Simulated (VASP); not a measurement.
# CO2: energy above the lowest point against volume scale, fitted and tested on a withheld row

System: CO2, 2 C and 4 O in the cell, space group I-42d. From the study “A VASP study of CO2 (PBEsol): structure first, properties next”.

Method: PBEsol; plane waves and PAW (C, O) (VASP 6.6.1). Settings shared by all rows: PAW datasets (C, O), PAW release PBE 64, 8×8×8 k-mesh, ENCUT 520 eV, ISMEAR 0, SIGMA 0.05 eV. Semilocal functionals usually underestimate gaps. No search among competing phases was made, and a listed structure need not be the one stable at ambient conditions. All values are for a static lattice at zero temperature.

The table, with one value held back:

| volume scale | energy above the lowest point (meV/atom) |
| --- | --- |
| 0.94 | 27.50 |
| 0.96 | 12.06 |
| 0.98 | 3.12 |
| 1 | 0.00 |
| 1.02 | 2.17 |
| 1.04 | 9.07 |
| 1.06 | ? |

**Question.** Fit the rows given and predict the energy above the lowest point at volume scale = 1.06.

**Law.** Energy against volume follows the Birch–Murnaghan form, which is a polynomial in the Eulerian strain: third order, a cubic in t = (V/1)^(−2/3) − 1. In symbols, E = c0 + c1 t + c2 t² + c3 t³, with energy above the lowest point in meV/atom.

**Fit.** Least squares on 6 rows gives c0 = 0.0072641, c1 = 28.7062, c2 = 14758.1 and c3 = 1473.25.

| volume scale | t | computed | fit | computed − fit |
| --- | --- | --- | --- | --- |
| 0.94 | 0.042113 | 27.50 | 27.500 | 0.000 |
| 0.96 | 0.027588 | 12.06 | 12.063 | -0.003 |
| 0.98 | 0.01356 | 3.12 | 3.114 | 0.006 |
| 1 | 0 | 0.00 | 0.007 | -0.007 |
| 1.02 | -0.013115 | 2.17 | 2.166 | 0.004 |
| 1.04 | -0.025808 | 9.07 | 9.071 | -0.001 |

The slope vanishes at t = -9.73e-4, so the minimum lies at V = 1 × (1 + t)^(−3/2) = 1.001.

Shape and fractional positions are held, so this modulus can lie above that of a cell free to relax.

**Prediction.** At volume scale = 1.06, t = -0.038101, so the law predicts 20.256 meV/atom. The computed value is 20.23 meV/atom, 0.026 below the prediction. The row lies beyond the fitted rows, so this is an extrapolation. The miss is 5.9 times the rms residual of the fit, 0.004.

Wall times in the study that this comes from, which may hold more runs than are used here (VASP, SCF, PBEsol, CO2, 6 atoms, k-mesh 8×8×8, cutoff 520 eV): 6 runs, 13 to 14 s each, on 4 MPI ranks of AMD EPYC 9R14 (Zen 4), shared host.

[Hosts, paths, dates, database ids (printed as entryN), source tags and the programs' standing remarks are cut or masked in the printed files.]

[A measured line is paired with the nearest computed mode of its activity, which favours agreement.]

[In band tables of VASP the shares of atoms and orbitals are scaled to a sum of 1 inside the atoms' spheres.]
